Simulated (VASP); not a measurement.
# MgTi2 (P-62m) in VASP: a series of runs

MgTi2 is run at these levels: PBEsol; tasks: single point.

Everything below comes from runs of VASP 6.6.1. Logs are shortened: lines on timing, memory, paths and dates and some standing lists are left out, and cuts for length are marked.

## 1. The cell of the first run

Symmetry: P-62m, No. 189, hexagonal system. Conventional cell: a = 5.003 Å, b = 5.003 Å, c = 4.758 Å, α = 90.00°, β = 90.00°, γ = 120.00°. Within 3.8 Å of Mg (site symmetry -6) lie 9 Ti at 2.89 to 2.93 Å and 3 Mg at 2.89 Å. Ti (site symmetry m2m) has 8 Ti at 2.74 to 2.97 Å and 4 Mg at 2.93 Å within 3.6 Å. Within 3.8 Å of Ti (site symmetry -62m) lie 6 Ti at 2.86 Å and 6 Mg at 2.89 Å.

## 2. Single point, PBEsol

File INCAR:

```
PREC = Accurate
ENCUT = 520
EDIFF = 1E-6
ISMEAR = 0
SIGMA = 0.1
LREAL = F
LASPH = T
NELM = 100
ALGO = Normal
ISIF = 2
LWAVE = F
LCHARG = F
GGA = PS
NBANDS = 35
```

File KPOINTS:

```
regular mesh
0
Gamma
  5 5 5
```

File POSCAR:

```
MgTi2
1.0
    5.0028870195      0.0000000000      0.0000000000
   -2.5014430235      4.3326274299      0.0000000000
    0.0000000000      0.0000000000      4.7576973764
Mg Ti
2 4
Direct
    0.6666666667      0.3333333333      0.0000000000
    0.3333333333      0.6666666667      0.0000000000
    0.0000000000      0.3161280000      0.5000000000
    0.6838720000      0.6838720000      0.5000000000
    0.3161280000      0.0000000000      0.5000000000
    0.0000000000      0.0000000000      0.0000000000
```

Potentials or basis: VASP PAW PBE potentials, release 64 (Mg, Ti_sv).

Launch:

```
> cat potpaw_PBE.64/Mg/POTCAR potpaw_PBE.64/Ti_sv/POTCAR > POTCAR
> mpirun -np 1 vasp_std > vasp.out
```

OUTCAR:

```text
PREC = Accurate
   ENCUT = 520
   EDIFF = 1E-6
   ISMEAR = 0
   LREAL = F
   LASPH = T
   NELM = 100
   ISIF = 2
   GGA = PS

 ion  position               nearest neighbor table
   1  0.667  0.333  0.000-   6 2.89   2 2.89   2 2.89   6 2.89   2 2.89   6 2.89   4 2.93   4 2.93
                             3 2.93   3 2.93   5 2.93   5 2.93
   2  0.333  0.667  0.000-   6 2.89   1 2.89   1 2.89   6 2.89   1 2.89   6 2.89   5 2.93   5 2.93
                             4 2.93   4 2.93   3 2.93   3 2.93
   3  0.000  0.316  0.500-   5 2.74   4 2.74   6 2.86   6 2.86   1 2.93   1 2.93   2 2.93   2 2.93

   4  0.684  0.684  0.500-   3 2.74   5 2.74   6 2.86   6 2.86   1 2.93   1 2.93   2 2.93   2 2.93

   5  0.316  0.000  0.500-   3 2.74   4 2.74   6 2.86   6 2.86   2 2.93   2 2.93   1 2.93   1 2.93

   6  0.000  0.000  0.000-   3 2.86   3 2.86   5 2.86   5 2.86   4 2.86   4 2.86   1 2.89   2 2.89
                             2 2.89   1 2.89   1 2.89   2 2.89

  LATTYP: Found a hexagonal cell.
 ALAT       =     5.0028870195
 C/A-ratio  =     0.9509903697

  Lattice vectors:

 A1 = (   5.0028870195,   0.0000000000,   0.0000000000)
 A2 = (  -2.5014430235,   4.3326274299,   0.0000000000)
 A3 = (   0.0000000000,   0.0000000000,   4.7576973764)

Analysis of symmetry for initial positions (statically):
=====================================================================
 Subroutine PRICEL returns:
 Original cell was already a primitive cell.

 Routine SETGRP: Setting up the symmetry group for a
 hexagonal supercell.

 Subroutine GETGRP returns: Found 12 space group operations
 (whereof 12 operations were pure point group operations)
 out of a pool of 24 trial point group operations.

The static configuration has the point symmetry D_3h.

Analysis of symmetry for dynamics (positions and initial velocities):
=====================================================================
 Subroutine PRICEL returns:
 Original cell was already a primitive cell.

 Routine SETGRP: Setting up the symmetry group for a
 hexagonal supercell.

 Subroutine GETGRP returns: Found 12 space group operations
 (whereof 12 operations were pure point group operations)
 out of a pool of 24 trial point group operations.

The dynamic configuration has the point symmetry D_3h.

 Subroutine INISYM returns: Found 12 space group operations
 (whereof 12 operations are pure point group operations),
 and found     1 'primitive' translations

----------------------------------------------------------------------------------------

                                     Primitive cell

  volume of cell :     103.1262

  direct lattice vectors                    reciprocal lattice vectors
     5.002887020  0.000000000  0.000000000     0.199884586  0.115403392  0.000000000
    -2.501443023  4.332627430  0.000000000     0.000000000  0.230806829  0.000000000
     0.000000000  0.000000000  4.757697376     0.000000000  0.000000000  0.210185710

  length of vectors
     5.002887020  5.002886931  4.757697376     0.230806825  0.230806829  0.210185710

  position of ions in fractional coordinates (direct lattice)
     0.666666667  0.333333333  0.000000000
     0.333333333  0.666666667  0.000000000
     0.000000000  0.316128000  0.500000000
     0.683872000  0.683872000  0.500000000
     0.316128000  0.000000000  0.500000000
     0.000000000  0.000000000  0.000000000

  ion indices of the primitive-cell ions
   primitive index   ion index
                 1           1
                 2           2
                 3           3
                 4           4
                 5           5
                 6           6

----------------------------------------------------------------------------------------

 KPOINTS: regular mesh

Automatic generation of k-mesh.
 Grid dimensions read from file:
 generate k-points for:    5    5    5

 Generating k-lattice:

  Cartesian coordinates                     Fractional coordinates (reciprocal lattice)
     0.039976917  0.023080678  0.000000000     0.200000000  0.000000000  0.000000000
     0.000000000  0.046161366  0.000000000     0.000000000  0.200000000  0.000000000
     0.000000000  0.000000000  0.042037142     0.000000000  0.000000000  0.200000000

  Length of vectors
     0.046161365  0.046161366  0.042037142

  Shift w.r.t. Gamma in fractional coordinates (k-lattice)
     0.000000000  0.000000000  0.000000000

 Subroutine IBZKPT returns following result:
 ===========================================

 Found     15 irreducible k-points:

 Following reciprocal coordinates:
            Coordinates               Weight
  0.000000  0.000000  0.000000      1.000000
  0.200000  0.000000  0.000000      6.000000
  0.400000  0.000000  0.000000      6.000000
  0.200000  0.200000  0.000000      6.000000
  0.400000  0.200000  0.000000      6.000000
  0.000000  0.000000  0.200000      2.000000
  0.200000  0.000000  0.200000     12.000000
  0.400000  0.000000  0.200000     12.000000
  0.200000  0.200000  0.200000     12.000000
  0.400000  0.200000  0.200000     12.000000
  0.000000  0.000000  0.400000      2.000000
  0.200000  0.000000  0.400000     12.000000
  0.400000  0.000000  0.400000     12.000000
  0.200000  0.200000  0.400000     12.000000
  0.400000  0.200000  0.400000     12.000000
   k-points           NKPTS =     15   k-points in BZ     NKDIM =     15   number of bands    NBANDS=     35
   number of dos      NEDOS =    301   number of ions     NIONS =      6
   total plane-waves  NPLWV =  57600
   dimension x,y,z NGX =    40 NGY =   40 NGZ =   36
   dimension x,y,z NGXF=    80 NGYF=   80 NGZF=   72
   ions per type =               2   4
   NGX,Y,Z   is equivalent  to a cutoff of  13.29, 13.29, 12.58 a.u.
   NGXF,Y,Z  is equivalent  to a cutoff of  26.58, 26.58, 25.16 a.u.
 SYSTEM =  unknown system
   PREC   = accura    normal or accurate (medium, high low for compatibility)
   ISTART =      0    job   : 0-new  1-cont  2-samecut
   ICHARG =      2    charge: 1-file 2-atom 10-const
   ISPIN  =      1    spin polarized calculation?
   LNONCOLLINEAR =      F non collinear calculations
   LSORBIT =      F    spin-orbit coupling
   LASPH  =      T    aspherical Exc in radial PAW
   ENCUT  =  520.0 eV  38.22 Ry    6.18 a.u.   9.30  9.30  8.85*2*pi/ulx,y,z
   NELM   =    100;   NELMIN=  2; NELMDL= -5     # of ELM steps
   EDIFF  = 0.1E-05   stopping-criterion for ELM
   LREAL  =      F    real-space projection
   EDIFFG = 0.1E-04   stopping-criterion for IOM
   NSW    =      0    number of steps for IOM
   IBRION =     -1    ionic relax: 0-MD 1-quasi-New 2-CG
   NFREE  =      0    steps in history (QN), initial steepest desc. (CG)
   ISIF   =      2    stress and relaxation
   ISYM   =      2    0-nonsym 1-usesym 2-fastsym
   POTIM  = 0.5000    time-step for ionic-motion
   TEBEG  =    0.0;   TEEND  =   0.0 temperature during run
   PSTRESS=    0.0 pullay stress
   NELECT =      52.0000    total number of electrons
   NUPDOWN=      -1.0000    fix difference up-down
   EMIN   =  10.00;   EMAX   =-10.00  energy-range for DOS
   EFERMI =   0.00;   METHOD = LEGACY
   ISMEAR =     0;   SIGMA  =   0.10  broadening in eV -4-tet -1-fermi 0-gaus
   EFERMI_NEDOS =   21; number of points for ismear=-14 and -15
   IALGO  =     38    algorithm
   IMIX   =      4    mixing-type and parameters
     AMIX     =   0.40;   BMIX     =  1.00
     AMIX_MAG =   1.60;   BMIX_MAG =  1.00
  volume/ion in A,a.u.               =      17.19       115.99
  Fermi-wavevector in a.u.,A,eV,Ry     =   1.303026  2.462362 23.101006  1.697876
  Thomas-Fermi vector in A             =   2.434055
   LORBIT       =      0    0 simple, 1 ext, 2 COOP (PROOUT), +10 PAW based schemes
   GGA     = PS    functional components
   LHFCALC =     F    Hartree Fock is set to
   AEXX    =    0.0000 exact exchange contribution
   IVDW    =     0    specifies the selected vdW correction
   LEPSILON=     F    determine dielectric tensor
   LRPA    =     F    only Hartree local field effects (RPA)
 non-spin polarized calculation
 Gauss-broadening in eV      SIGMA  =   0.10
  energy-cutoff  :      520.00
  volume of cell :      103.13
 maximum number of plane-waves:      2786
 NGX is ok and might be reduce to    40
   NGX = 19   NGY = 19   NGZ = 17

 number of electron      51.9999990 magnetization

 Free energy of the ion-electron system (eV)
  ---------------------------------------------------
  ext. energy  EPLUGINS =         0.00000000
  ---------------------------------------------------
  free energy    TOTEN  =       -35.32466616 eV

  energy without entropy =      -35.26928201  energy(sigma->0) =      -35.29697408

 E-fermi :   6.6629     XC(G=0): -10.9512

 val. band max:        6.6432377453   @ k =   0.2000   0.0000   0.2000
 cond. band min:       6.6657269286   @ k =   0.4000   0.2000   0.4000
 fundamental gap:      0.0224891833
 Fermi energy:         6.6629270342

 k-point     1 :       0.0000    0.0000    0.0000
  band No.  band energies     occupation
      1     -49.7386      2.00000
      2     -49.6484      2.00000
      3     -49.5930      2.00000
      4     -49.5930      2.00000
      5     -26.2734      2.00000
      6     -26.1830      2.00000
[... 27 lines left out ...]
     34       8.6485      0.00000
     35       8.6621      0.00000

 k-point     2 :       0.2000    0.0000    0.0000
  band No.  band energies     occupation
      1     -49.7317      2.00000
      2     -49.6459      2.00000
      3     -49.5992      2.00000
      4     -49.5965      2.00000
      5     -26.2640      2.00000
      6     -26.2446      2.00000
[... 27 lines left out ...]
     34       8.6374      0.00000
     35       8.6892      0.00000
[... 454 lines left out ...]
     34       8.6078      0.00000
     35       8.7579      0.00000

 k-point    15 :       0.4000    0.2000    0.4000
  band No.  band energies     occupation
      1     -49.6900      2.00000
      2     -49.6513      2.00000
      3     -49.6228      2.00000
      4     -49.6097      2.00000
      5     -26.3030      2.00000
      6     -26.2066      2.00000
[... 27 lines left out ...]
     34       8.7330      0.00000
     35       9.0255      0.00000

------------------------ aborting loop because EDIFF is reached ----------------------------------------

  FORCE on cell =-STRESS in cart. coord.  units (eV):
  Direction    XX          YY          ZZ          XY          YZ          ZX
  --------------------------------------------------------------------------------------
  -------------------------------------------------------------------------------------
  Total        2.8752877      2.8752879      3.0343042      0.0000003      0.0000000      0.0000000
  in kB       44.6707280     44.6707317     47.1412224      0.0000050      0.0000000      0.0000000
  external PRESSURE =      45.4942273 kB  Pullay stress =       0.0000000 kB

 VOLUME and BASIS-vectors are now :
 -----------------------------------------------------------------------------
  energy-cutoff  :      520.00
  volume of cell :      103.13
      direct lattice vectors                 reciprocal lattice vectors
     5.002887020  0.000000000  0.000000000     0.199884586  0.115403392  0.000000000
    -2.501443023  4.332627430  0.000000000     0.000000000  0.230806829  0.000000000
     0.000000000  0.000000000  4.757697376     0.000000000  0.000000000  0.210185710

 POSITION                                       TOTAL-FORCE (eV/Angst)
 -----------------------------------------------------------------------------------
      2.50144      1.44421      0.00000         0.000000      0.000000     -0.000000
      0.00000      2.88842      0.00000         0.000000      0.000000     -0.000000
     -0.79078      1.36966      2.37885        -0.026800      0.046420      0.000000
      1.71067      2.96296      2.37885        -0.026800     -0.046420     -0.000000
      1.58155      0.00000      2.37885         0.053601      0.000000      0.000000
      0.00000      0.00000      0.00000         0.000000     -0.000000     -0.000000
 -----------------------------------------------------------------------------------
    total drift:                               -0.000001     -0.000002      0.000000

  FREE ENERGIE OF THE ION-ELECTRON SYSTEM (eV)
  ---------------------------------------------------
  free  energy   TOTEN  =       -35.3246661565 eV

  energy  without entropy=      -35.2692820061  energy(sigma->0) =      -35.29697408
```

Run time: 79 s. Hardware: 1 thread of Intel Xeon Platinum 8259CL at 2.50GHz (Skylake/Cascade Lake), shared host; peak memory 0.24 GiB.

What came out:

- Free energy: -35.3247 eV
- Pressure: 4.5 GPa
- Largest force: 0.054 eV/Å
- Band gap on the k mesh: zero (bands 26 and 27 overlap by 0.46 eV)

Forces in eV/Å, atoms in the order of the input:
```
Mg   0.000  0.000  0.000
Mg   0.000  0.000  0.000
Ti  -0.027  0.046  0.000
Ti  -0.027 -0.046  0.000
Ti   0.054  0.000  0.000
Ti   0.000  0.000  0.000
```

Levels at points of the mesh, in eV from the Fermi level:
| k point | band 23 | band 24 | band 25 | band 26 | band 27 | band 28 | band 29 | band 30 |
| --- | --- | --- | --- | --- | --- | --- | --- | --- |
| (0.00, 0.00, 0.00) | -0.71 | -0.67 | -0.41 | -0.34 | -0.34 | 0.17 | 0.30 | 1.17 |

Caveat: the cell stands under pressure; the PAW data sets were made with another functional, which shifts forces and pressure a little.

## 3. Single point, PBEsol

This run uses another cell than the first one, of 17.69 Å³/atom.

File INCAR:

```
SYSTEM = MgTi2
ALGO     = Normal         ! electronic algorithm
EDIFF    = 1E-7           ! SCF threshold, eV
ENCUT    = 520            ! plane-wave cutoff, eV
GGA      = PS             ! functional
ISIF     = 2              ! what is computed and relaxed
ISMEAR   = 0              ! smearing method
LASPH    = .True.         ! aspherical terms in the spheres
LCHARG   = .True.         ! write CHGCAR
LELF     = .True.         ! ELF
LREAL    = .False.        ! projectors in reciprocal space
LVHAR    = .True.       
LWAVE    = .False.        ! write WAVECAR
NBANDS   = 35             ! bands
NELM     = 80             ! most SCF steps
PREC     = Accurate       ! precision mode
SIGMA    = 0.1            ! smearing width, eV
```

File KPOINTS:

```
k-points
0
Gamma
  5 5 5
  0 0 0
```

Edit POSCAR of step 2 so:

```diff
@@ -2,5 +2,5 @@
 1.0
-    5.0028870195      0.0000000000      0.0000000000
-   -2.5014430235      4.3326274299      0.0000000000
-    0.0000000000      0.0000000000      4.7576973764
+    5.0507644456      0.0000000000      0.0000000000
+   -2.5253817318      4.3740904989      0.0000000000
+    0.0000000000      0.0000000000      4.8032283475
 Mg Ti
```

Potentials or basis: VASP PAW PBE potentials, release 64 (Mg, Ti_sv).

Launch:

```
> cat potpaw_PBE.64/Mg/POTCAR potpaw_PBE.64/Ti_sv/POTCAR > POTCAR
> mpirun -np 1 vasp_std > vasp.out
```

Wall time 76 s (1 thread of Intel Xeon Platinum 8259CL at 2.50GHz (Skylake/Cascade Lake), shared host); peak memory 0.24 GiB.

Results (log left out):

```
Free energy            : -35.3841 eV
Pressure               : 1.8 GPa
Largest force          : 0.006 eV/Å
Band gap on the k mesh : zero (bands 26 and 27 overlap by 0.46 eV)
```

Forces in eV/Å, atoms in the order of the input:
```
Mg   0.000  0.000  0.000
Mg   0.000  0.000  0.000
Ti  -0.003  0.005  0.000
Ti  -0.003 -0.005  0.000
Ti   0.006  0.000  0.000
Ti   0.000  0.000  0.000
```

Stress tensor (GPa, compression positive):
```
1.72 0.00 0.00
0.00 1.72 0.00
0.00 0.00 1.89
```

Levels at points of the mesh, in eV from the Fermi level:
| k point | band 24 | band 25 | band 26 | band 27 | band 28 | band 29 |
| --- | --- | --- | --- | --- | --- | --- |
| (0.00, 0.00, 0.00) | -0.66 | -0.40 | -0.34 | -0.34 | 0.15 | 0.31 |

Caveat: the PAW data sets were made with another functional, which shifts forces and pressure a little.

## 4. Single point, PBEsol

This run uses another cell than the first one, of 18.18 Å³/atom.

File INCAR:

```
PREC = Accurate
ENCUT = 520
EDIFF = 1E-6
ISMEAR = 0
SIGMA = 0.1
LREAL = False
LASPH = True
NELM = 60
ALGO = Normal
ISIF = 2
LWAVE = False
LCHARG = False
GGA = PS
NBANDS = 35
```

File KPOINTS:

```
Automatic mesh
0
Gamma
  5 5 5
```

Edit POSCAR of step 3 so:

```diff
@@ -2,5 +2,5 @@
 1.0
-    5.0507644456      0.0000000000      0.0000000000
-   -2.5253817318      4.3740904989      0.0000000000
-    0.0000000000      0.0000000000      4.8032283475
+    5.0977509990      0.0000000000      0.0000000000
+   -2.5488750040      4.4147820495      0.0000000000
+    0.0000000000      0.0000000000      4.8479121074
 Mg Ti
```

Launch:

```
> cat potpaw_PBE.64/Mg/POTCAR potpaw_PBE.64/Ti_sv/POTCAR > POTCAR
> mpirun -np 1 vasp_std > vasp.out
```

Run time: 76 s. Hardware: 1 thread of Intel Xeon Platinum 8259CL at 2.50GHz (Skylake/Cascade Lake), shared host; peak memory 0.24 GiB.

The run converged. Its results:

```yaml
Free_energy: -35.3947 eV
Pressure: -0.7 GPa
Largest_force: 0.040 eV/Å
Band_gap_on_the_k_mesh: zero (bands 26 and 27 overlap by 0.46 eV)
```

Forces on the atoms (eV/Å):
```
Mg   0.000  0.000  0.000
Mg   0.000  0.000  0.000
Ti   0.020 -0.034  0.000
Ti   0.020  0.034  0.000
Ti  -0.040  0.000  0.000
Ti   0.000  0.000  0.000
```

Stress tensor (GPa, compression positive):
```
-0.71  0.00  0.00
 0.00 -0.71  0.00
 0.00  0.00 -0.61
```

Levels at points of the mesh, in eV from the Fermi level:
| k point | band 24 | band 25 | band 26 | band 27 | band 28 | band 29 |
| --- | --- | --- | --- | --- | --- | --- |
| (0.00, 0.00, 0.00) | -0.62 | -0.40 | -0.34 | -0.34 | 0.14 | 0.32 |

Caveat: the PAW data sets were made with another functional, which shifts forces and pressure a little.

## 5. The runs side by side

| cell | gap on the mesh (eV) | pressure (GPa) | largest force (eV/Å) |
| --- | --- | --- | --- |
| a = 5.003, b = 5.003, c = 4.758 Å, angles 90.0, 90.0, 120.0°, 6 atoms | none | 4.5 | 0.05 |
| a = 5.051, b = 5.051, c = 4.803 Å, angles 90.0, 90.0, 120.0°, 6 atoms | none | 1.8 | 0.01 |
| a = 5.098, b = 5.098, c = 4.848 Å, angles 90.0, 90.0, 120.0°, 6 atoms | none | -0.7 | 0.04 |

Alike in all rows: task single point; level PBEsol; potentials or basis VASP PAW PBE potentials, release 64 (Mg, Ti_sv); no spin polarisation; k mesh 5 × 5 × 5; cutoff (eV) 520; smearing gaussian 0.1 eV.

Caveats: the PAW data sets were made with another functional, which shifts forces and pressure a little; the cell stands under pressure (at least some runs).

Total energies depend on the potentials used, so only differences within one code and one set of settings carry meaning.
